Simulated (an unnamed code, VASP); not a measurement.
## Cross-check of BaTe between VASP and the unnamed code

Aim: how closely do two programs agree when they are given the same cell, functional and k mesh? The cell comes out of the VASP series on this material, whose earlier steps may have relaxed, scaled or displaced it; both programs get it as it stands.

Program: the unnamed code. Level of theory: plane waves, with VASP 6.6.1 beside it; relaxation of cell and atoms at LDA and elastic constants at LDA. Results are calculated unless marked as measured.

### Step 1. Set-up

Symmetry: Fm-3m, No. 225, cubic system. The conventional cell has a = 6.896 Å, b = 6.896 Å, c = 6.896 Å, α = 90.00°, β = 90.00°, γ = 90.00°. Nearest to Ba lie 6 Te at 3.45 Å. Nearest to Te lie 6 Ba at 3.45 Å. Farther neighbours and most contacts between anions are not listed.

### Step 2. The unnamed code: relaxation of cell and atoms, LDA

The unnamed code runs on its default PAW (the set named soft_2) files.

The relaxed volume is the usual yardstick between codes: its relative difference is about their pressure difference at one cell divided by the bulk modulus.

The input, input.yaml:

```yaml
crystal:
  lattice:
    - [0.0, 3.4478394096, 3.4478394096]
    - [3.4478394096, 0.0, 3.4478394096]
    - [3.4478394096, 3.4478394096, 0.0]
  atoms:
    - { symbol: Ba, position: [0.0, 0.0, 0.0] }
    - { symbol: Te, position: [0.5, 0.5, 0.5] }
hamiltonian:
  xc: lda
  pseudopotentials: { kind: paw }
kpoints:
  mp_grid: { grid: [6, 6, 6] }
scf:
  occupations: { method: gaussian, width: 0.03 }
relax:
  f_tol: 0.01
  max_steps: 60
  cell: { stress_tol: 0.05 }
output:
  forces: true
  stress: true
```

The run is started by

```sh
$ dft run input.yaml --threads 4 --pin off --max-ram 9216MiB --backend cpu --events-out ev --progress --plain --runs-dir out
```

Numbers of over 12 decimals in the logs are rounded to 6 here.

Output:

```text
Engine: dft, aarch64-unknown-linux-gnu
Pseudopotentials: kind: paw
Pseudopotential: Ba, paw, valence charge 10, recommended cutoff 420 eV (normal), Ba.paw
Pseudopotential: Te, paw, valence charge 16, recommended cutoff 420 eV (normal), Te.paw
Functional definition: SPW92
  exchange = slater_x
  correlation = pw_c
Crystal: 2 atoms, lattice volume = 81.973 Å³
Basis set: ecut = 420 eV, 1639 PW (Γ)
Bands: 17, of which v1, the nominal top of the filled ones, is band 13 counted from 1 (12 counted from 0)
Symmetry: 48 space group operations
Space group: Fm-3m (ITA 225), of the structure as read, at distance tolerance 4.3e-5 Å
k-points: 16 of 216
Non-local potential: Ba, projectors of the file, l = 0: 3, l = 1: 2, l = 2: 2, l = 3: 2
Non-local potential: Te, projectors of the file, l = 0: 2, l = 1: 2, l = 2: 2, l = 3: 2
PAW form: soft (Blöchl's): semilocal exchange-correlation on the pseudo side does not see the compensation charge
PAW frozen core: Ba, regenerated for the run's functional, and the local potential with it (the file was generated under x = pbe(κ = 0.804, μ = 0.219515), c = pbe(β = 0.066725))
PAW frozen core: Te, regenerated for the run's functional, and the local potential with it (the file was generated under x = pbe(κ = 0.804, μ = 0.219515), c = pbe(β = 0.066725))
PAW one-centre angular grid: Ba, 194 points (default); XC on 64 Gauss nodes
PAW one-centre angular grid: Te, 590 points (default); XC on 64 Gauss nodes
Initial density: superposition of atomic densities (neutral atoms: chi_scale 0, normalization atom), corrected by the library's trained network
Initial wavefunctions: pseudopotential atomic-orbital guess
Functional: x = slater, c = lda
SCF iter   1: F=—  HF=-12610.408677 eV  |F-HF|=—  |Δ(HF+E_count)|=         —  Δρ=3.69e-3  dr2=6.41e-3  ethr=1.77e-3  ⟨swp⟩=9.6  Hψ=1808  notcnv=0
preconditioner: auto → none  [insulator: Δε(μ)=1.358 eV  Ē_g=11.192 eV  σ=0.030 eV  W_gap=1.00  n_scr=14 (ndim 8)  ℏωp=15.3 eV  f_vac=0.007  D(μ)=0.00/eV (n_scr^D=0)  ε∞_Penn≈2.9]
SCF iter   2: F=—  HF=-12610.406458 eV  |F-HF|=—  |Δ(HF+E_count)|=   2.22e-3  Δρ=1.74e-3  dr2=1.01e-3  ethr=2.47e-5  ⟨swp⟩=3.2  Hψ=653  notcnv=0
SCF iter   3: F=—  HF=-12610.406438 eV  |F-HF|=—  |Δ(HF+E_count)|=   1.91e-5  Δρ=4.77e-4  dr2=1.54e-4  ethr=3.89e-6  ⟨swp⟩=1.9  Hψ=310  notcnv=0
SCF iter   4: F=—  HF=-12610.406421 eV  |F-HF|=—  |Δ(HF+E_count)|=   1.71e-5  Δρ=5.03e-5  dr2=2.13e-6  ethr=5.91e-7  ⟨swp⟩=3.0  Hψ=480  notcnv=0
SCF iter   5: F=—  HF=-12610.406418 eV  |F-HF|=—  |Δ(HF+E_count)|=   3.76e-6  Δρ=1.50e-5  dr2=2.78e-7  ethr=8.21e-9  ⟨swp⟩=2.0  Hψ=480  notcnv=0
SCF iter   6: F=-12610.406417 eV  HF=-12610.406417 eV  |F-HF|=2.56e-8  |Δ(HF+E_count)|=   1.35e-7  Δρ=4.41e-6  dr2=2.22e-8  ethr=3.85e-10  ⟨swp⟩=5.0  Hψ=1132  notcnv=0
SCF 1 converged in 6 iterations: F = -12610.406417 eV  dr2 = 2.22e-8
  greatest PAW one-centre occupation: 0.999 electrons in one spin orbital (limit 2), on the Te atom at site 1 (counted from 0), in its partial waves of l = 2
relax step   1: F+E_penalty+E_count = -12610.40641745 eV  Δ(F+E_penalty+E_count) = +0.000e0 eV  max|allowed force component| = 1.709e-29 eV/Å  Δτ_max = 0.0000 Å  P = -0.436 GPa  Ω = 81.973 Å³  (6 SCF iters, dr2 threshold 1.00e-7 eV, accepted)
[...]
relax step   2: F+E_penalty+E_count = -12610.40792950 eV  Δ(F+E_penalty+E_count) = -1.512e-3 eV  max|allowed force component| = 7.724e-30 eV/Å  Δτ_max = 0.0000 Å  P = +0.044 GPa  Ω = 80.838 Å³  energy of the carried Pulay correction = +1.018e-4 eV  (4 SCF iters, dr2 threshold 2.00e-7 eV, accepted)
[...]
relax step   3: F+E_penalty+E_count = -12610.40782208 eV  Δ(F+E_penalty+E_count) = +1.074e-4 eV  max|allowed force component| = 6.705e-30 eV/Å  Δτ_max = 0.0000 Å  P = +0.044 GPa  Ω = 80.838 Å³  stress off target by 4.41e-2 GPa  SCF on the basis re-selected at this cell (its energy is not comparable with the rows above)  (5 SCF iters)
basis re-selected at this cell: Δ(F+E_penalty+E_count) = +1.074e-4 eV, ΔP = -0.000 GPa vs the last step (what re-selecting the basis moved, of the pressure what is left beyond the Pulay correction that the steps carried, after the strain that the cell walked since its last selection, with what the two solves' SCF thresholds leave and, on support functions, any second-order correction that the steps lacked; it is no m [...]
SCF converged after 5 iterations
Free energy (F): -12610.407822 eV
Harris-Foulkes:  -12610.407822 eV  (|F-HF|=5.46e-12)
Internal energy: -12610.407822 eV  (E = F + TS)
E sigma→0 (E₀):  -12610.407822 eV
Fermi energy:    7.425535 eV
--- Per-component energies (eV) ---
  E_band       = -324.205539
  E_kinetic    = 352.099709
  E_local      = -1794.601803  (includes V_loc(G=0)·N_el)
  E_nonlocal   = -244.150638
  E_hartree    = 1013.578939
  E_xc         = -291.936995
  E_vxc        = -242.296046  (∫ρ·V_xc dr)
  E_paw        = -9568.422855  (= ΣΔE_a)
  E_vpaw       = -422.414439  (= ΣTr[D̂ρ^β])
  E_aug_tail   = -0.000212  (compensation charges beyond the density's cutoff)
  E_ewald      = -2077.935144
  E_core_change = 0.961177  (= ΣΔE_core)
  E_smearing   = -0.000000  (= −TS)
  E_closure    = 0.000000  (closes the sum)
  Σ components = -12610.407822   (vs F -12610.407822, Δ=0.00e0)
--- Forces (eV/Å), atoms counted from 1 ---
  atom   1  Ba    -0.00000000     0.00000000     0.00000000
  atom   2  Te     0.00000000     0.00000000     0.00000000
  max |Σ_I F_I| component: 1.18e-29 eV/Å
--- Stress (GPa, compression-positive) ---
        0.044102      -0.000000       0.000000
       -0.000000       0.044102      -0.000000
        0.000000      -0.000000       0.044102
  P = ⅓ Tr σ = 0.0441 GPa (0.441 kbar)
--- Relaxed structure (2 steps of the walk, 2 accepted, 1 SCFs on fresh bases) ---
  F+E_penalty+E_count = -12610.40782208 eV   max|allowed force component| = 6.705e-30 eV/Å   (the final SCF, on the basis selected at the relaxed cell)
  cell:  # Å, volume = 80.8377 Å³
    - [0, 3.431847, 3.431847]
    - [3.431847, 0, 3.431847]
    - [3.431847, 3.431847, 0]
  atoms:
    - { symbol: Ba, position: [0, 0, 0] }
    - { symbol: Te, position: [0.5, 0.5, 0.5] }
```

Elapsed: 1.5 s, on 4 threads of Arm Neoverse V1, shared host; peak memory 0.42 GiB.

### Step 3. VASP: relaxation of cell and atoms, LDA

The same cell, functional (in two slightly different forms), mesh and smearing now go to VASP, with its own data sets and cutoff.

Lines of VASP's logs that name or quote its potential files are left out.

The input, INCAR:

```
SYSTEM = BaTe
PREC = Accurate
ENCUT = 500
EDIFF = 1E-07
NELM = 100
ISMEAR = 0
SIGMA = 0.03
LREAL = .FALSE.
ALGO = Normal
GGA = CA
NBANDS = 14
LORBIT = 11
LWAVE = .FALSE.
LCHARG = .FALSE.
KPAR = 4
IBRION = 2
NSW = 50
ISIF = 3
EDIFFG = -0.002
```

The input, POSCAR:

```
BaTe
1.0
    0.0000000000      3.4478394096      3.4478394096
    3.4478394096      0.0000000000      3.4478394096
    3.4478394096      3.4478394096      0.0000000000
Ba Te
1 1
Direct
    0.0000000000      0.0000000000      0.0000000000
    0.5000000000      0.5000000000      0.5000000000
```

The input, KPOINTS:

```
Automatic mesh
0
Gamma
6 6 6
0 0 0
```

Potentials, in the order of the species: Ba_sv and Te (LDA family, release 64).

The run is started by

```sh
$ mpirun -np 4 vasp_std
```

Output:

```text
[banner, memory and clock lines left out]
running    4 mpi-ranks, on    1 nodes
 distrk:  each k-point on    1 cores,    4 groups
 distr:  one band on    1 cores,    1 groups

 POSCAR found type information on POSCAR BaTe
 POSCAR found :  2 types and       2 ions
 LDA part: xc-table for (Slater(with rela. corr.)+CA(PZ))
 , standard interpolation
 POSCAR, INCAR and KPOINTS ok, starting setup
 FFT: planning ... GRIDC
 FFT: planning ... GRID_SOFT
 FFT: planning ... GRID
 WAVECAR not read
 entering main loop
       N       E                     dE             d eps       ncg     rms          rms(c)
DAV:   1     0.821649519081E+02    0.82165E+02   -0.62153E+03   448   0.934E+02
DAV:   2    -0.456963756241E+01   -0.86735E+02   -0.78845E+02   596   0.159E+02
DAV:   3    -0.963494212906E+01   -0.50653E+01   -0.50329E+01   592   0.419E+01
DAV:   4    -0.976742202499E+01   -0.13248E+00   -0.13245E+00   618   0.673E+00
DAV:   5    -0.976875871176E+01   -0.13367E-02   -0.13367E-02   620   0.625E-01    0.404E+00
DAV:   6    -0.963397246256E+01    0.13479E+00   -0.15303E-01   514   0.189E+00    0.262E+00
DAV:   7    -0.961209863286E+01    0.21874E-01   -0.97044E-02   538   0.157E+00    0.736E-01
DAV:   8    -0.961121953405E+01    0.87910E-03   -0.12442E-02   496   0.611E-01    0.156E-01
DAV:   9    -0.961126909168E+01   -0.49558E-04   -0.87620E-04   496   0.182E-01    0.530E-02
DAV:  10    -0.961124080741E+01    0.28284E-04   -0.93987E-05   550   0.613E-02    0.160E-02
DAV:  11    -0.961124350373E+01   -0.26963E-05   -0.37301E-05   520   0.302E-02    0.154E-02
DAV:  12    -0.961124293386E+01    0.56988E-06   -0.27762E-06   490   0.996E-03    0.974E-03
DAV:  13    -0.961124252242E+01    0.41144E-06   -0.79542E-07   538   0.438E-03    0.247E-03
DAV:  14    -0.961124246841E+01    0.54007E-07   -0.32874E-07   502   0.267E-03
   1 F= -.96112425E+01 E0= -.96112425E+01  d E =-.961124E+01
 curvature:   0.00 expect dE= 0.000E+00 dE for cont linesearch  0.000E+00
 trial: gam= 0.00000 g(F)=  0.938E-63 g(S)=  0.172E-06 ort = 0.000E+00 (trialstep = 0.100E+01)
 search vector abs. value=  0.172E-06
 reached required accuracy - stopping structural energy minimisation
```

Parts of OUTCAR (step 3):

```text
ion  position               nearest neighbor table
   1  0.000  0.000  0.000-   2 3.45   2 3.45   2 3.45   2 3.45   2 3.45   2 3.45
   2  0.500  0.500  0.500-   1 3.45   1 3.45   1 3.45   1 3.45   1 3.45   1 3.45

  LATTYP: Found a face centered cubic cell.
 ALAT       =     6.8956788192

 Subroutine GETGRP returns: Found 48 space group operations
 (whereof 48 operations were pure point group operations)

The static configuration has the point symmetry O_h .

 Found     16 irreducible k-points:

   k-points           NKPTS =     16   k-points in BZ     NKDIM =     16   number of bands    NBANDS=     14

   dimension x,y,z NGX =    36 NGY =   36 NGZ =   36
   dimension x,y,z NGXF=    72 NGYF=   72 NGZF=   72

   ENCUT  =  500.0 eV  36.75 Ry    6.06 a.u.   8.89  8.89  8.89*2*pi/ulx,y,z

   NELECT =      16.0000    total number of electrons

 k-points in reciprocal lattice and weights: Automatic mesh
   0.00000000  0.00000000  0.00000000       0.005
   0.16666667  0.00000000  0.00000000       0.037
   0.33333333  0.00000000  0.00000000       0.037
   0.50000000  0.00000000  0.00000000       0.019
   0.16666667  0.16666667  0.00000000       0.028
   0.33333333  0.16666667  0.00000000       0.111
   0.50000000  0.16666667  0.00000000       0.111
  -0.33333333  0.16666667  0.00000000       0.111
  -0.16666667  0.16666667  0.00000000       0.056
[...]
-0.33333333  0.33333333  0.16666667       0.111
  -0.33333333  0.50000000  0.16666667       0.056

 average (electrostatic) potential at core
       1 -35.8239       2 -91.0153

 E-fermi :   2.5681

 k-point     1 :       0.0000    0.0000    0.0000
  band No.  band energies     occupation
    ...
      4      -9.6413      2.00000
      5      -7.3286      2.00000
      6       2.3810      2.00000
      7       2.3810      2.00000
      8       2.3810      2.00000
      9       5.1583      0.00000
     10       5.1583      0.00000
     11       5.1583      0.00000
     12       5.2513      0.00000
     13       5.8761      0.00000
    ...

 k-point     2 :       0.1667    0.0000    0.0000
  band No.  band energies     occupation
    ...
      4      -9.6448      2.00000
      5      -7.0860      2.00000
      6       1.5020      2.00000
      7       1.9552      2.00000
      8       1.9552      2.00000
      9       5.2195      0.00000
     10       5.5154      0.00000
     11       5.5154      0.00000
     12       6.3965      0.00000
     13       6.6996      0.00000
    ...

 k-point     3 :       0.3333    0.0000    0.0000
  band No.  band energies     occupation
    ...
      4      -9.6515      2.00000
      5      -6.6468      2.00000
      6       0.3981      2.00000
      7       1.3661      2.00000
      8       1.3661      2.00000
      9       5.6764      0.00000
     10       6.4270      0.00000
     11       6.4270      0.00000
     12       7.7948      0.00000
     13       8.4510      0.00000
    ...

  Total        0.0015410      0.0015410      0.0015410     -0.0000000      0.0000000     -0.0000000
  in kB        0.0301200      0.0301200      0.0301200     -0.0000000      0.0000000     -0.0000000
  external PRESSURE =       0.0301200 kB  Pullay stress =       0.0000000 kB

  energy-cutoff  :      500.00
  volume of cell :       81.97
      direct lattice vectors                 reciprocal lattice vectors
     0.000000000  3.447839410  3.447839410    -0.145018355  0.145018355  0.145018355
     3.447839410  0.000000000  3.447839410     0.145018355 -0.145018355  0.145018355
     3.447839410  3.447839410  0.000000000     0.145018355  0.145018355 -0.145018355

 POSITION                                       TOTAL-FORCE (eV/Angst)
 -----------------------------------------------------------------------------------
      0.00000      0.00000      0.00000         0.000000      0.000000     -0.000000
      3.44784      3.44784      3.44784         0.000000      0.000000      0.000000
 -----------------------------------------------------------------------------------
    total drift:                                0.000000      0.000000      0.000000

  FREE ENERGIE OF THE ION-ELECTRON SYSTEM (eV)
  ---------------------------------------------------
  free  energy   TOTEN  =        -9.6112424684 eV

  energy  without entropy=       -9.6112424684  energy(sigma->0) =       -9.61124247

 reached required accuracy - stopping structural energy minimisation

 total charge
# of ion       s       p       d       tot
------------------------------------------
    1        2.011   5.596   0.298   7.906
    2        1.350   2.138   0.004   3.493
--------------------------------------------------
tot          3.361   7.735   0.303  11.398

[... 3 further parts left out ...]
```

Harder data sets than Ba_sv exist (the GW ones), and pressures, volumes and forces can shift noticeably with them.

### Step 4. Comparison

Known differences besides the PAW data sets themselves: the two LDA forms differ slightly; both relaxations stop at a tolerance, which leaves soft axes loose, and VASP keeps its plane-wave basis; the data sets hold 26 valence electrons in the unnamed code (default PAW (the set named soft_2) files) and 16 in VASP; the cutoff is 420 eV in the unnamed code and 500 eV in VASP; the unnamed code makes its cores anew for this functional, VASP keeps those of its LDA data sets; the unnamed code adds a Pulay correction to the stress that steers its cell, VASP none. Total energies have different zeros and are not compared.

The two programs side by side:

| quantity | unnamed code | VASP | difference |
| --- | --- | --- | --- |
| volume (Å³) | 80.84 | 81.97 | -1.39 % |
| edge a after relaxation, in the typed setting (Å) | 4.853 | 4.876 | -0.46 % |

The walks stopped with 0.04 GPa left in the unnamed code and 0.00 GPa in VASP; each walk ends within a tolerance, so the volume difference is uncertain by about these residues over the bulk modulus, most in soft cells.

A further unnamed-code single point at VASP's end cell gives -0.44 GPa where VASP has 0.00 GPa.

(Part 1 of 2 ends here.)

[Lines on the potential files, build, host, timing and source positions are cut from VASP's logs without a mark.]

[Logs are printed without paths, hosts, clocks, repeated set-up lines and the standing remarks that a program may print on its own settings, such as how far it seeks lower states.]

[Hosts, paths, dates, database ids (printed as entryN), source tags and the programs' standing remarks are cut or masked in the printed files.]
